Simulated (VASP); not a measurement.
# Al15CuP16 (a cell with a defect) in VASP: single point with PBE

Aim: the single point of Al15CuP16 (a cell with a defect) with PBE.

Program: VASP 6.6.1. These are calculated values, not measurements. Logs are shortened: lines on timing, memory, paths and dates and some standing lists are left out, and cuts for length are marked.

## Step 1: The cell of the first run

The cell holds a defect, 32 atoms: a = 9.539 Å, b = 9.539 Å, c = 9.539 Å, α = 109.47°, β = 109.47°, γ = 109.47°.

## Step 2: Single point, PBE, collinear spin

File INCAR:

```
SYSTEM = Al15CuP16
ALGO = Normal
EDIFF = 1E-7
ENCUT = 520
GGA = PE
ISIF = 2
ISMEAR = 0
ISPIN = 2
LASPH = .True.
LCHARG = .False.
LMAXMIX = 4
LORBIT = 11
LREAL = Auto
LWAVE = .False.
MAGMOM = 2 0 0 0 0 0 0 0 0 0 0 0 0 0 0 0 0 0 0 0 0 0 0 0 0 0 0 0 0 0 0 0
NBANDS = 94
NELM = 150
PREC = Accurate
SIGMA = 0.01
```

File KPOINTS:

```
Automatic mesh
0
Gamma
  2 2 2
  0.5 0.5 0.5
```

File POSCAR:

```
Al15CuP16
1.0
    5.5073398859      5.5073398859      5.5073398859
   -5.5073398859      5.5073398859     -5.5073398859
   -5.5073398859     -5.5073398859      5.5073398859
Cu Al P
1 15 16
Direct
    0.5000000000      0.7500000000      0.7500000000
    0.5000000000      0.5010324781     -0.0014428360
    0.7485571640      0.5010324781      0.7500000000
    0.5000000000      0.2500000000      0.2500000000
    0.7489675219      0.2475246859     -0.0010324781
    0.0000000000      0.2500000000      0.7500000000
    0.5000000000     -0.0014428360      0.5010324781
    0.7489675219     -0.0010324781      0.2475246859
   -0.0024753141     -0.0010324781     -0.0010324781
    0.2510324781     -0.0014428360      0.7500000000
    0.7485571640      0.7500000000      0.5010324781
    0.0000000000      0.7500000000      0.2500000000
    0.2510324781      0.7500000000     -0.0014428360
    0.0024753141      0.5014428360      0.5014428360
    0.2514428360      0.5014428360      0.2524753141
    0.2514428360      0.2524753141      0.5014428360
    0.7448670851     -0.0051329149     -0.0051329149
    0.7496396389      0.7500000000      0.2500532246
    0.0000532246      0.7500000000     -0.0003603611
    0.7504135857      0.5003603611      0.5003603611
   -0.0000532246      0.4995864143      0.2499467754
    0.2503603611      0.5003603611      0.0004135857
    0.7496396389      0.2500532246      0.7500000000
   -0.0000532246      0.2499467754      0.4995864143
    0.2495864143      0.2499467754      0.2499467754
    0.5000000000      0.2500532246     -0.0003603611
    0.0000532246     -0.0003603611      0.7500000000
    0.2503603611      0.0004135857      0.5003603611
    0.5000000000     -0.0003603611      0.2500532246
    0.2551329149      0.7500000000      0.7500000000
    0.5000000000      0.7500000000      0.5051329149
    0.5000000000      0.5051329149      0.7500000000
```

Potentials or basis: VASP PAW PBE potentials, release 64 (Cu, Al, P).

Launch:

```sh
> cat potpaw_PBE.64/Cu/POTCAR potpaw_PBE.64/Al/POTCAR potpaw_PBE.64/P/POTCAR > POTCAR
> mpirun -np 1 vasp_std > vasp.out
```

OUTCAR:

```text
SYSTEM = Al15CuP16
   EDIFF = 1E-7
   ENCUT = 520
   GGA = PE
   ISIF = 2
   ISMEAR = 0
   ISPIN = 2
   LASPH = .True.
   LORBIT = 11
   LREAL = Auto
   NELM = 150
   PREC = Accurate

 ion  position               nearest neighbor table
   1  0.500  0.750  0.750-  17 2.34  30 2.34  31 2.34  32 2.34
   2  0.500  0.501  0.999-  32 2.38  22 2.39  18 2.39  26 2.40
   3  0.749  0.501  0.750-  32 2.38  20 2.39  19 2.39  23 2.40
   4  0.500  0.250  0.250-  25 2.39  26 2.39  29 2.39  20 2.39
   5  0.749  0.248  0.999-  17 2.38  23 2.39  26 2.39  21 2.40
   6  0.000  0.250  0.750-  22 2.39  23 2.39  24 2.39  27 2.39
[... 24 lines left out ...]
  31  0.500  0.750  0.505-   1 2.34   7 2.38  11 2.38  15 2.38
  32  0.500  0.505  0.750-   1 2.34   2 2.38   3 2.38  16 2.38

  LATTYP: Found a body centered cubic cell.
 ALAT       =    11.0146797718

  Lattice vectors:

 A1 = (   5.5073398859,   5.5073398859,   5.5073398859)
 A2 = (  -5.5073398859,   5.5073398859,  -5.5073398859)
 A3 = (  -5.5073398859,  -5.5073398859,   5.5073398859)

Analysis of symmetry for initial positions (statically):
=====================================================================
 Subroutine PRICEL returns:
 Original cell was already a primitive cell.

 Routine SETGRP: Setting up the symmetry group for a
 body centered cubic supercell.

 Subroutine GETGRP returns: Found 24 space group operations
 (whereof  2 operations were pure point group operations)
 out of a pool of 48 trial point group operations.

The static configuration has the point symmetry C_1h.
 The point group associated with its full space group is T_d .

Analysis of symmetry for dynamics (positions and initial velocities):
=====================================================================
 Subroutine PRICEL returns:
 Original cell was already a primitive cell.

 Routine SETGRP: Setting up the symmetry group for a
 body centered cubic supercell.

 Subroutine GETGRP returns: Found 24 space group operations
 (whereof  2 operations were pure point group operations)
 out of a pool of 48 trial point group operations.

The dynamic configuration has the point symmetry C_1h.
 The point group associated with its full space group is T_d .

Analysis of structural, dynamic, and magnetic symmetry:
=====================================================================
 Subroutine PRICEL returns:
 Original cell was already a primitive cell.

 Routine SETGRP: Setting up the symmetry group for a
 body centered cubic supercell.

 Subroutine GETGRP returns: Found 24 space group operations
 (whereof  2 operations were pure point group operations)
 out of a pool of 48 trial point group operations.

The overall configuration has the point symmetry C_1h.
 The point group associated with its full space group is T_d .

 Subroutine INISYM returns: Found 24 space group operations
 (whereof  2 operations are pure point group operations),
 and found     1 'primitive' translations

----------------------------------------------------------------------------------------

                                     Primitive cell

  volume of cell :     668.1679

  direct lattice vectors                    reciprocal lattice vectors
     5.507339886  5.507339886  5.507339886     0.000000000  0.090787932  0.090787932
    -5.507339886  5.507339886 -5.507339886    -0.090787932  0.090787932  0.000000000
    -5.507339886 -5.507339886  5.507339886    -0.090787932  0.000000000  0.090787932

  length of vectors
     9.538992497  9.538992497  9.538992497     0.128393525  0.128393525  0.128393525

  position of ions in fractional coordinates (direct lattice)
     0.500000000  0.750000000  0.750000000
     0.500000000  0.501032478  0.998557164
     0.748557164  0.501032478  0.750000000
     0.500000000  0.250000000  0.250000000
     0.748967522  0.247524686  0.998967522
     0.000000000  0.250000000  0.750000000
[... 24 lines left out ...]
     0.500000000  0.750000000  0.505132915
     0.500000000  0.505132915  0.750000000

  ion indices of the primitive-cell ions
   primitive index   ion index
                 1           1
                 2           2
                 3           3
                 4           4
                 5           5
                 6           6
[... 24 lines left out ...]
                31          31
                32          32

----------------------------------------------------------------------------------------

 KPOINTS: Automatic mesh

Automatic generation of k-mesh.
 Grid dimensions read from file:
 generate k-points for:    2    2    2

 Generating k-lattice:

  Cartesian coordinates                     Fractional coordinates (reciprocal lattice)
     0.000000000  0.045393966  0.045393966     0.500000000  0.000000000  0.000000000
    -0.045393966  0.045393966  0.000000000     0.000000000  0.500000000  0.000000000
    -0.045393966  0.000000000  0.045393966     0.000000000  0.000000000  0.500000000

  Length of vectors
     0.064196762  0.064196762  0.064196762

  Shift w.r.t. Gamma in fractional coordinates (k-lattice)
     0.500000000  0.500000000  0.500000000

 Subroutine IBZKPT returns following result:
 ===========================================

 Found      2 irreducible k-points:

 Following reciprocal coordinates:
            Coordinates               Weight
  0.250000  0.250000  0.250000      2.000000
 -0.250000  0.250000  0.250000      6.000000
   k-points           NKPTS =      2   k-points in BZ     NKDIM =      2   number of bands    NBANDS=     94
   number of dos      NEDOS =    301   number of ions     NIONS =     32
   total plane-waves  NPLWV = 373248
   dimension x,y,z NGX =    72 NGY =   72 NGZ =   72
   dimension x,y,z NGXF=   144 NGYF=  144 NGZF=  144
   ions per type =               1  15  16
   NGX,Y,Z   is equivalent  to a cutoff of  12.55, 12.55, 12.55 a.u.
   NGXF,Y,Z  is equivalent  to a cutoff of  25.10, 25.10, 25.10 a.u.
 SYSTEM =  Al15CuP16
   PREC   = accura    normal or accurate (medium, high low for compatibility)
   ISTART =      0    job   : 0-new  1-cont  2-samecut
   ICHARG =      2    charge: 1-file 2-atom 10-const
   ISPIN  =      2    spin polarized calculation?
   LNONCOLLINEAR =      F non collinear calculations
   LSORBIT =      F    spin-orbit coupling
   LASPH  =      T    aspherical Exc in radial PAW
   ENCUT  =  520.0 eV  38.22 Ry    6.18 a.u.  17.74 17.74 17.74*2*pi/ulx,y,z
   NELM   =    150;   NELMIN=  2; NELMDL= -5     # of ELM steps
   EDIFF  = 0.1E-06   stopping-criterion for ELM
   LREAL  =      T    real-space projection
   EDIFFG = 0.1E-05   stopping-criterion for IOM
   NSW    =      0    number of steps for IOM
   IBRION =     -1    ionic relax: 0-MD 1-quasi-New 2-CG
   NFREE  =      0    steps in history (QN), initial steepest desc. (CG)
   ISIF   =      2    stress and relaxation
   ISYM   =      2    0-nonsym 1-usesym 2-fastsym
   POTIM  = 0.5000    time-step for ionic-motion
   TEBEG  =    0.0;   TEEND  =   0.0 temperature during run
   PSTRESS=    0.0 pullay stress
   NELECT =     136.0000    total number of electrons
   NUPDOWN=      -1.0000    fix difference up-down
   EMIN   =  10.00;   EMAX   =-10.00  energy-range for DOS
   EFERMI =   0.00;   METHOD = LEGACY
   ISMEAR =     0;   SIGMA  =   0.01  broadening in eV -4-tet -1-fermi 0-gaus
   EFERMI_NEDOS =   21; number of points for ismear=-14 and -15
   IALGO  =     38    algorithm
   IMIX   =      4    mixing-type and parameters
     AMIX     =   0.40;   BMIX     =  1.00
     AMIX_MAG =   1.60;   BMIX_MAG =  1.00
  volume/ion in A,a.u.               =      20.88       140.91
  Fermi-wavevector in a.u.,A,eV,Ry     =   0.962999  1.819805 12.617600  0.927367
  Thomas-Fermi vector in A             =   2.092507
   LORBIT       =     11    0 simple, 1 ext, 2 COOP (PROOUT), +10 PAW based schemes
   GGA     = PE    functional components
   LHFCALC =     F    Hartree Fock is set to
   AEXX    =    0.0000 exact exchange contribution
   IVDW    =     0    specifies the selected vdW correction
   LEPSILON=     F    determine dielectric tensor
   LRPA    =     F    only Hartree local field effects (RPA)
 spin polarized calculation
 Gauss-broadening in eV      SIGMA  =   0.01
  energy-cutoff  :      520.00
  volume of cell :      668.17
 maximum number of plane-waves:     18000
 NGX is ok and might be reduce to    70
   NGX = 35   NGY = 35   NGZ = 35

 number of electron     136.0000029 magnetization       1.9999985

 Free energy of the ion-electron system (eV)
  ---------------------------------------------------
  ext. energy  EPLUGINS =         0.00000000
  ---------------------------------------------------
  free energy    TOTEN  =      -163.10588046 eV

  energy without entropy =     -163.10323039  energy(sigma->0) =     -163.10455542

 E-fermi :   4.4009     XC(G=0):  -9.1350

 val. band max:        4.2873384349   @ k =   0.2500   0.2500   0.2500
 cond. band min:       4.4077742531   @ k =  -0.2500   0.2500   0.2500
 fundamental gap:      0.1204358182
 Fermi energy:         4.4009339035

 spin component 1

 k-point     1 :       0.2500    0.2500    0.2500
  band No.  band energies     occupation
      1      -6.4828      1.00000
      2      -6.4828      1.00000
      3      -6.4828      1.00000
      4      -6.4149      1.00000
      5      -5.2676      1.00000
      6      -5.2676      1.00000
[... 72 lines left out ...]
     79       7.2670      0.00000
     80       7.2670      0.00000

 k-point     2 :      -0.2500    0.2500    0.2500
  band No.  band energies     occupation
      1      -6.8757      1.00000
      2      -6.0896      1.00000
      3      -6.0867      1.00000
      4      -6.0867      1.00000
      5      -6.0355      1.00000
      6      -5.5719      1.00000
[... 72 lines left out ...]
     79       7.9309      0.00000
     80       8.0917      0.00000
 Fermi energy:         4.4009339035

 spin component 2

 k-point     1 :       0.2500    0.2500    0.2500
  band No.  band energies     occupation
      1      -6.4375      1.00000
      2      -6.4375      1.00000
      3      -6.4375      1.00000
      4      -6.3026      1.00000
      5      -5.2298      1.00000
      6      -5.2298      1.00000
[... 72 lines left out ...]
     79       7.3067      0.00000
     80       7.3067      0.00000

 k-point     2 :      -0.2500    0.2500    0.2500
  band No.  band energies     occupation
      1      -6.8182      1.00000
      2      -6.0591      1.00000
      3      -6.0245      1.00000
      4      -6.0245      1.00000
      5      -5.9451      1.00000
      6      -5.5106      1.00000
[... 72 lines left out ...]
     79       7.9653      0.00000
     80       8.1166      0.00000
 [bands above 80 left out]

------------------------ aborting loop because EDIFF is reached ----------------------------------------

  FORCE on cell =-STRESS in cart. coord.  units (eV):
  Direction    XX          YY          ZZ          XY          YZ          ZX
  --------------------------------------------------------------------------------------
  -------------------------------------------------------------------------------------
  Total       -2.2776667     -2.2776667     -2.2776667     -0.0000000      0.0000000     -0.0000000
  in kB       -5.4615401     -5.4615401     -5.4615401     -0.0000000      0.0000000     -0.0000000
  external PRESSURE =      -5.4615401 kB  Pullay stress =       0.0000000 kB

 VOLUME and BASIS-vectors are now :
 -----------------------------------------------------------------------------
  energy-cutoff  :      520.00
  volume of cell :      668.17
      direct lattice vectors                 reciprocal lattice vectors
     5.507339886  5.507339886  5.507339886     0.000000000  0.090787932  0.090787932
    -5.507339886  5.507339886 -5.507339886    -0.090787932  0.090787932  0.000000000
    -5.507339886 -5.507339886  5.507339886    -0.090787932  0.000000000  0.090787932

 POSITION                                       TOTAL-FORCE (eV/Angst)
 -----------------------------------------------------------------------------------
     -5.50734      2.75367      2.75367         0.000000      0.000000      0.000000
     -5.50508      0.01363      5.49371         0.001304     -0.001480      0.001480
     -2.76730      2.75141      5.49371         0.001480     -0.001304      0.001480
      0.00000      2.75367      2.75367         0.000000     -0.000000      0.000000
     -2.74004     -0.01363      8.26327        -0.001480      0.001480      0.001304
     -5.50734     -2.75367      2.75367         0.000000      0.000000      0.000000
[... 24 lines left out ...]
     -4.15877      4.10224      1.40510         0.019674      0.019674     -0.019674
     -4.15877      1.40510      4.10224         0.019674     -0.019674      0.019674
 -----------------------------------------------------------------------------------
    total drift:                                0.000018     -0.000024     -0.000018

  FREE ENERGIE OF THE ION-ELECTRON SYSTEM (eV)
  ---------------------------------------------------
  free  energy   TOTEN  =      -163.1058804588 eV

  energy  without entropy=     -163.1032303894  energy(sigma->0) =     -163.10455542

 total charge

# of ion       s       p       d       tot
------------------------------------------
    1        0.448   0.399   9.105   9.952
    2        0.396   0.372   0.000   0.768
    3        0.396   0.372   0.000   0.768
    4        0.396   0.372   0.000   0.767
    5        0.396   0.372   0.000   0.768
    6        0.396   0.372   0.000   0.767
[... 24 lines left out ...]
   31        1.023   1.522   0.000   2.546
   32        1.023   1.522   0.000   2.546
--------------------------------------------------
tot         22.632  30.928   9.105  62.665

 magnetization (x)

# of ion       s       p       d       tot
------------------------------------------
    1       -0.004   0.066   0.294   0.356
    2       -0.000   0.003   0.000   0.003
    3       -0.000   0.003   0.000   0.003
    4       -0.000   0.004   0.000   0.003
    5       -0.000   0.003   0.000   0.003
    6       -0.000   0.004   0.000   0.003
[... 24 lines left out ...]
   31        0.007   0.112   0.000   0.119
   32        0.007   0.112   0.000   0.119
--------------------------------------------------
tot          0.025   0.783   0.294   1.101
```

Wall time 7.9 min (1 thread of Intel Xeon Platinum 8488C (Sapphire Rapids), shared host); peak memory 1.1 GiB.

Results:

```yaml
Free_energy: -163.1059 eV
Pressure: -0.5 GPa
Largest_force: 0.034 eV/Å
Band_gap_on_the_k_mesh: zero (filled and empty bands overlap)
Net_moment: 2.00 μB per cell
Site_moments: Cu +0.36; Al +0.00; P +0.12, +0.02 (each value once) μB
Valence_electrons_inside_the_program's_atomic_spheres: Cu 9.95; Al 0.77; P 2.55, 2.58 (each value once)
```

Forces in eV/Å, atoms in the order of the input:
```
Cu   0.000  0.000  0.000
Al   0.001 -0.001  0.001
Al   0.001 -0.001  0.001
Al   0.000  0.000  0.000
Al  -0.001  0.001  0.001
Al   0.000  0.000  0.000
Al   0.001  0.001 -0.001
Al  -0.001  0.001  0.001
Al  -0.001  0.001  0.001
Al  -0.001 -0.001 -0.001
Al   0.001  0.001 -0.001
Al   0.000  0.000  0.000
Al  -0.001 -0.001 -0.001
Al  -0.001 -0.001 -0.001
Al   0.001  0.001 -0.001
Al   0.001 -0.001  0.001
P   -0.020  0.020  0.020
P   -0.001 -0.001  0.007
P    0.001  0.001  0.007
P    0.007  0.001  0.001
P    0.001 -0.001 -0.007
P   -0.001 -0.007  0.001
P   -0.001  0.007 -0.001
P    0.001 -0.007 -0.001
P    0.007 -0.001 -0.001
P   -0.007  0.001 -0.001
P    0.001  0.007  0.001
P   -0.001  0.001 -0.007
P   -0.007 -0.001  0.001
P   -0.020 -0.020 -0.020
P    0.020  0.020 -0.020
P    0.020 -0.020  0.020
```

Levels at points of the mesh, in eV from the Fermi level:
Spin up:
```tsv
k point	band 67	band 68	band 69	band 70	band 71	band 72
(0.25, 0.25, 0.25)	-0.11	-0.11	-0.11	2.67	2.67	2.67
```
Spin down:
| k point | band 63 | band 64 | band 65 | band 66 | band 67 | band 68 | band 69 | band 70 |
| --- | --- | --- | --- | --- | --- | --- | --- | --- |
| (0.25, 0.25, 0.25) | -0.56 | -0.56 | -0.51 | -0.51 | 0.13 | 0.13 | 0.13 | 2.69 |

Caveat: the k points lie up to 0.40 Å⁻¹ apart.

The gap in the log of VASP goes by the Fermi energy; the results here count the filled bands.